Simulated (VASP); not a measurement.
# NbSb2: cell size against the level of theory

How close do the usual functionals, with and without dispersion, come to the cell of NbSb2? The levels: LDA, PBEsol, r2SCAN, r2SCAN + rVV10 and SCAN. The start is a cell from a database of measured crystal structures.

Main program and level: VASP 6.6.1; LDA; plane waves and PAW (Nb_sv, Sb), in the first sound run; inputs show where later runs differ.

## Step 1: Starting point

Before any relaxation, the start is as follows. Symmetry: C2/m, No. 12, monoclinic system. Conventional cell: a = 10.239 Å, b = 3.632 Å, c = 8.333 Å, α = 90.00°, β = 120.07°, γ = 90.00°. Nb has 8 Sb at 2.84 to 2.97 Å nearest. Nearest to Sb lie 1 Sb at 2.71 Å and 3 Nb at 2.84 to 2.85 Å. Nearest to Sb lie 5 Nb at 2.91 to 2.97 Å and 3 Sb at 3.25 to 3.28 Å. Farther neighbours are not listed.

## Step 2: Relaxation with LDA

The start need not lie at this functional's minimum. ISIF = 3 frees volume, shape and positions, and EDIFFG sets the threshold on forces and stress at which the search stops. LDA, the lowest rung, knows the local density alone.

Contents of INCAR:

```
SYSTEM = NbSb2
PREC = Accurate
ENCUT = 520
EDIFF = 1E-06
NELM = 100
ISMEAR = -1
SIGMA = 0.05
LREAL = .FALSE.
ALGO = Normal
GGA = CA
NBANDS = 29
LASPH = .TRUE.
LORBIT = 11
LWAVE = .FALSE.
LCHARG = .FALSE.
KPAR = 4
IBRION = 2
NSW = 60
ISIF = 3
EDIFFG = -0.01
```

Contents of POSCAR:

```
NbSb2
1.0
    5.1195000000     -1.8159500000      0.0000000000
    5.1195000000      1.8159500000      0.0000000000
   -4.1753136159      0.0000000000      7.2114939651
Nb Sb
2 4
Direct
    0.8430000000      0.8430000000      0.3040000000
    0.1570000000      0.1570000000      0.6960000000
    0.1420000000      0.1420000000      0.0270000000
    0.8580000000      0.8580000000      0.9730000000
    0.5960000000      0.5960000000      0.3930000000
    0.4040000000      0.4040000000      0.6070000000
```

Contents of KPOINTS:

```
Automatic mesh
0
Gamma
6 6 3
0 0 0
```

Potentials, in the order of the species: Nb_sv and Sb (PBE family, release 64).

Launch:

```bash
> mpirun -np 4 vasp_std
```

Log:

```text
[banner, memory and clock lines left out]
running    4 mpi-ranks, on    1 nodes
 distrk:  each k-point on    1 cores,    4 groups
 distr:  one band on    1 cores,    1 groups

 POSCAR found type information on POSCAR NbSb
 POSCAR found :  2 types and       6 ions
|                                                                             |
|               ----> ADVICE to this user running VASP <----                  |
|                                                                             |
|     You enforced a specific xc type in the INCAR file but a different       |
|     [... a line on the potential file left out ...]
|     I HOPE YOU KNOW WHAT YOU ARE DOING!                                     |
|                                                                             |

 LDA part: xc-table for (Slater(with rela. corr.)+CA(PZ))
 , standard interpolation
 POSCAR, INCAR and KPOINTS ok, starting setup
 FFT: planning ... GRIDC
 FFT: planning ... GRID_SOFT
 FFT: planning ... GRID
 WAVECAR not read
 entering main loop
       N       E                     dE             d eps       ncg     rms          rms(c)
DAV:   1     0.431159288188E+03    0.43116E+03   -0.20665E+04  1980   0.143E+03
DAV:   2    -0.499236800023E+01   -0.43615E+03   -0.42388E+03  2564   0.455E+02
DAV:   3    -0.413731173452E+02   -0.36381E+02   -0.35486E+02  3064   0.113E+02
DAV:   4    -0.451691132549E+02   -0.37960E+01   -0.37696E+01  3318   0.342E+01
DAV:   5    -0.453113014018E+02   -0.14219E+00   -0.14202E+00  3134   0.510E+00    0.109E+01
DAV:   6    -0.440994187132E+02    0.12119E+01   -0.90175E+00  3152   0.165E+01    0.415E+00
DAV:   7    -0.438363574845E+02    0.26306E+00   -0.17129E+00  3478   0.675E+00    0.314E+00
DAV:   8    -0.437675032657E+02    0.68854E-01   -0.23005E-01  2688   0.318E+00    0.597E-01
DAV:   9    -0.437673141449E+02    0.18912E-03   -0.38796E-02  3694   0.910E-01    0.385E-01
DAV:  10    -0.437663723005E+02    0.94184E-03   -0.57123E-03  3072   0.513E-01    0.599E-02
DAV:  11    -0.437663889375E+02   -0.16637E-04   -0.31431E-04  3054   0.122E-01    0.212E-02
DAV:  12    -0.437663893316E+02   -0.39413E-06   -0.36132E-05  3088   0.412E-02    0.108E-02
DAV:  13    -0.437663895781E+02   -0.24643E-06   -0.86498E-06  2433   0.169E-02
   1 F= -.43766390E+02 E0= -.43763026E+02  d E =-.437664E+02
 curvature:   0.00 expect dE= 0.000E+00 dE for cont linesearch  0.000E+00
 trial: gam= 0.00000 g(F)=  0.898E-01 g(S)=  0.108E+00 ort = 0.000E+00 (trialstep = 0.100E+01)
 search vector abs. value=  0.197E+00
 bond charge predicted
       N       E                     dE             d eps       ncg     rms          rms(c)
DAV:   1    -0.443916207919E+02   -0.62523E+00   -0.28172E+01  2550   0.512E+01    0.632E+00
DAV:   2    -0.439378634437E+02    0.45376E+00   -0.36689E+00  2912   0.168E+01    0.211E+00
DAV:   3    -0.438185711182E+02    0.11929E+00   -0.23139E-01  2579   0.308E+00    0.113E+00
DAV:   4    -0.437970918613E+02    0.21479E-01   -0.21401E-01  3640   0.296E+00    0.818E-01
DAV:   5    -0.438012062992E+02   -0.41144E-02   -0.12916E-02  2440   0.810E-01    0.462E-01
DAV:   6    -0.438049084046E+02   -0.37021E-02   -0.12534E-02  3944   0.590E-01    0.126E-01
DAV:   7    -0.438051415744E+02   -0.23317E-03   -0.99360E-04  2680   0.205E-01    0.455E-02
DAV:   8    -0.438051688779E+02   -0.27303E-04   -0.18063E-04  3827   0.746E-02    0.273E-02
DAV:   9    -0.438051733705E+02   -0.44926E-05   -0.10896E-05  2480   0.309E-02    0.324E-03
DAV:  10    -0.438051734101E+02   -0.39558E-07   -0.10403E-06  1494   0.907E-03
   2 F= -.43805173E+02 E0= -.43801898E+02  d E =-.387838E-01
[... from here on, the cycles between the ionic steps are left out ...]
   3 F= -.43828857E+02 E0= -.43825530E+02  d E =-.624677E-01
   4 F= -.43857419E+02 E0= -.43854004E+02  d E =-.285615E-01
   5 F= -.43857978E+02 E0= -.43854548E+02  d E =-.291210E-01
   6 F= -.43870587E+02 E0= -.43866958E+02  d E =-.126084E-01
   7 F= -.43872029E+02 E0= -.43868320E+02  d E =-.140510E-01
   8 F= -.43874550E+02 E0= -.43870887E+02  d E =-.252090E-02
   9 F= -.43874611E+02 E0= -.43870940E+02  d E =-.258121E-02
  10 F= -.43874663E+02 E0= -.43871038E+02  d E =-.521181E-04
  11 F= -.43874829E+02 E0= -.43871183E+02  d E =-.218366E-03
 curvature:  -0.32 expect dE=-0.276E-04 dE for cont linesearch -0.397E-08
 trial: gam= 0.09685 g(F)=  0.419E-04 g(S)=  0.440E-04 ort = 0.343E-05 (trialstep = 0.924E+00)
 search vector abs. value=  0.955E-04
 bond charge predicted
       N       E                     dE             d eps       ncg     rms          rms(c)
DAV:   1    -0.438749223623E+02   -0.93783E-04   -0.47755E-03  2211   0.547E-01    0.511E-02
DAV:   2    -0.438748814854E+02    0.40877E-04   -0.37583E-04  2691   0.152E-01    0.252E-02
DAV:   3    -0.438748644064E+02    0.17079E-04   -0.37154E-05  2976   0.411E-02    0.925E-03
DAV:   4    -0.438748622490E+02    0.21574E-05   -0.11939E-05  3448   0.241E-02    0.424E-03
DAV:   5    -0.438748623719E+02   -0.12292E-06   -0.11791E-06  1556   0.642E-03
  12 F= -.43874862E+02 E0= -.43871223E+02  d E =-.335037E-04
 trial-energy change:   -0.000034  1 .order   -0.000034   -0.000080    0.000012
 step:   0.8036(harm=  0.8036)  dis= 0.00091  next Energy=   -43.874864 (dE=-0.347E-04)
 reached required accuracy - stopping structural energy minimisation
```

Wall time 3.7 min (4 MPI ranks of AMD EPYC 9R45, shared host); peak memory 1.2 GiB.

Lines that name or quote the potential files are left out of all logs, and their timing lines are given in words.

From OUTCAR (step 2):

```text
ion  position               nearest neighbor table
   1  0.843  0.843  0.304-   4 2.84   3 2.85   3 2.85   6 2.91   6 2.91   5 2.94   5 2.94   5 2.97

  LATTYP: Found a base centered monoclinic cell.
 ALAT       =    10.2390000000
 B/A-ratio  =     0.3547123743
 C/A-ratio  =     0.8138490087
 COS(beta)  =    -0.5010576762

 Subroutine GETGRP returns: Found  4 space group operations
 (whereof  4 operations were pure point group operations)

The static configuration has the point symmetry C_2h.

 Found     34 irreducible k-points:

   k-points           NKPTS =     34   k-points in BZ     NKDIM =     34   number of bands    NBANDS=     29

   dimension x,y,z NGX =    40 NGY =   40 NGZ =   64
   dimension x,y,z NGXF=    80 NGYF=   80 NGZF=  128

   ENCUT  =  520.0 eV  38.22 Ry    6.18 a.u.  10.10 10.10 15.49*2*pi/ulx,y,z

   NELECT =      46.0000    total number of electrons

 k-points in reciprocal lattice and weights: Automatic mesh
   0.00000000  0.00000000  0.00000000       0.009
   0.16666667  0.00000000 -0.00000000       0.037
   0.33333333  0.00000000  0.00000000       0.037
   0.50000000  0.00000000  0.00000000       0.019
   0.16666667  0.16666667 -0.00000000       0.019
   0.33333333  0.16666667 -0.00000000       0.037
   0.50000000  0.16666667 -0.00000000       0.037
  -0.33333333  0.16666667 -0.00000000       0.037
  -0.16666667  0.16666667  0.00000000       0.019
[...]
-0.16666667 -0.33333333  0.33333333       0.037
  -0.16666667 -0.16666667  0.33333333       0.019

 average (electrostatic) potential at core
       1 -78.2455       2 -78.2455       3 -82.0584       4 -82.0584       5 -81.8642
       6 -81.8642

 E-fermi :   9.9630

 k-point     1 :       0.0000    0.0000    0.0000
  band No.  band energies     occupation
    ...
     19       8.4407      2.00000
     20       8.4791      2.00000
     21       9.0693      2.00000
     22       9.2180      2.00000
     23       9.6969      1.99029
     24      10.5394      0.00002
     25      11.4203      0.00000
     26      12.2950      0.00000
     27      12.4880      0.00000
     28      12.8948      0.00000
    ...

 k-point     2 :       0.1667    0.0000   -0.0000
  band No.  band energies     occupation
    ...
     19       8.1885      2.00000
     20       8.3575      2.00000
     21       8.5840      2.00000
     22       8.9027      2.00000
     23       9.5736      1.99917
     24      10.9143      0.00000
     25      11.3347      0.00000
     26      11.8427      0.00000
     27      11.9846      0.00000
     28      12.3649      0.00000
    ...

 k-point     3 :       0.3333    0.0000    0.0000
  band No.  band energies     occupation
    ...
     19       7.7895      2.00000
     20       8.2209      2.00000
     21       8.4310      2.00000
     22       8.6183      2.00000
     23       8.9617      2.00000
     24      11.0409      0.00000
     25      11.2812      0.00000
     26      11.7400      0.00000
     27      12.1831      0.00000
     28      12.2710      0.00000
    ...

  Total       -0.0036882     -0.0211729     -0.0108304      0.0000000      0.0000000      0.0245316
  in kB       -0.0450594     -0.2586759     -0.1323181      0.0000000      0.0000000      0.2997091
  external PRESSURE =      -0.1453511 kB  Pullay stress =       0.0000000 kB

  energy-cutoff  :      520.00
  volume of cell :      131.14
      direct lattice vectors                 reciprocal lattice vectors
     5.091892646 -1.800440723  0.002218984     0.098170488 -0.277709782  0.056969206
     5.091892646  1.800440723  0.002218984     0.098170488  0.277709782  0.056969206
    -4.149512095  0.000000000  7.150523173    -0.000060929  0.000000000  0.139814549

 POSITION                                       TOTAL-FORCE (eV/Angst)
 -----------------------------------------------------------------------------------
      7.35403      0.00000      2.22335        -0.000250      0.000000     -0.003368
     -1.31976      0.00000      4.93162         0.000250      0.000000      0.003368
      1.36567      0.00000      0.25873         0.002154      0.000000     -0.002129
      4.66860      0.00000      6.89623        -0.002154      0.000000      0.002129
      4.45331      0.00000      2.76814        -0.003610      0.000000      0.004424
      1.58096      0.00000      4.38682         0.003610      0.000000     -0.004424
 -----------------------------------------------------------------------------------
    total drift:                                0.000000      0.000000     -0.000000

  FREE ENERGIE OF THE ION-ELECTRON SYSTEM (eV)
  ---------------------------------------------------
  free  energy   TOTEN  =       -43.8748623719 eV

  energy  without entropy=      -43.8675834580  energy(sigma->0) =      -43.87122291

 reached required accuracy - stopping structural energy minimisation

 total charge
# of ion       s       p       d       tot
------------------------------------------
    1        2.149   5.993   2.544  10.686
    2        2.149   5.993   2.544  10.686
    3        1.159   1.307   0.060   2.526
    4        1.159   1.307   0.060   2.526
    5        1.146   1.308   0.053   2.507
    6        1.146   1.308   0.053   2.507
--------------------------------------------------
tot          8.908  17.216   5.313  31.437

[... 3 further parts left out ...]
```

The k-mesh is coarse for a metal. The PAW data sets were made with PBE, though LDA sets exist; this is a small mismatch. The run keeps the 4 symmetry operations of its start, so it cannot find a distortion of lower symmetry.

The steps of the relaxation:

```tsv
step	energy less that of the first step (eV)	largest force (eV/Å)	pressure (GPa)	volume (Å³)
1	0.0000	0.8154	-2.27	134.09
2	-0.0388	0.4403	3.50	128.04
3	-0.0625	0.3802	1.14	130.29
4	-0.0910	0.1815	-0.18	131.53
5	-0.0916	0.1638	-0.38	131.73
6	-0.1042	0.1123	-0.02	131.27
7	-0.1056	0.1133	0.18	131.04
8	-0.1082	0.0257	-0.23	131.38
9	-0.1082	0.0342	-0.18	131.34
10	-0.1083	0.0199	0.21	130.89
11	-0.1084	0.0205	0.03	131.10
12	-0.1085	0.0057	-0.01	131.14
```

```tsv
cell as run	before	after	change
a (Å)	5.432	5.401	-0.6 %
b (Å)	5.432	5.401	-0.6 %
c (Å)	8.333	8.267	-0.8 %
α (°)	118.18	118.22	+0.0 %
β (°)	118.18	118.22	+0.0 %
γ (°)	39.06	38.95	-0.3 %
volume (Å³/atom)	22.35	21.86	-2.2 %
```

The atoms that moved most (Å, as changes of fractional coordinates times the final cell):

```tsv
atom	dx	dy	dz	length
Sb4	-0.032	0.000	-0.065	0.072
Sb3	0.032	0.000	0.065	0.072
Nb1	0.031	0.000	0.046	0.055
Nb2	-0.031	0.000	-0.046	0.055
Sb6	-0.015	0.000	0.045	0.047
Sb5	0.015	0.000	-0.045	0.047
```

The relaxed structure:

```
Nb Sb
1.0
     5.09189   -1.80044    0.00222
     5.09189    1.80044    0.00222
    -4.14951    0.00000    7.15052
Nb Sb
2 4
Direct
  0.84861 0.84861 0.31041
  0.15139 0.15139 0.68959
  0.14881 0.14881 0.03609
  0.85119 0.85119 0.96391
  0.59488 0.59488 0.38676
  0.40512 0.40512 0.61324
```

Numbers from this step:

```yaml
electrons: 46
bands: 29
irreducible_k_points: 34
symmetry_operations: 4
free_energy_toten: -43.87 eV
energy_at_zero_smearing: -43.87 eV
fermi_energy: 9.963 eV
pressure: -0.01454 GPa
metallic: yes
scf_cycles_over_all_ionic_steps: 97
```

It ends with a largest force of 0.006 eV/Å and a pressure of -0.01 GPa. The volume lies -2.2 % from that of the database's start, which holds the thermal and zero-point expansion of its experiment. The conventional cell has a = 10.184, b = 3.601 and c = 8.267 Å.

(Part 1 of 3 ends here.)

[Lines on the potential files, build, host, timing and source positions are cut from VASP's logs without a mark.]

[Logs are printed without paths, hosts, clocks, repeated set-up lines and the standing remarks that a program may print on its own settings, such as how far it seeks lower states.]

[Hosts, paths, dates, database ids (printed as entryN), source tags and the programs' standing remarks are cut or masked in the printed files.]

[A measured line is paired with the nearest computed mode of its activity, which favours agreement.]

[In band tables of VASP the shares of atoms and orbitals are scaled to a sum of 1 inside the atoms' spheres.]
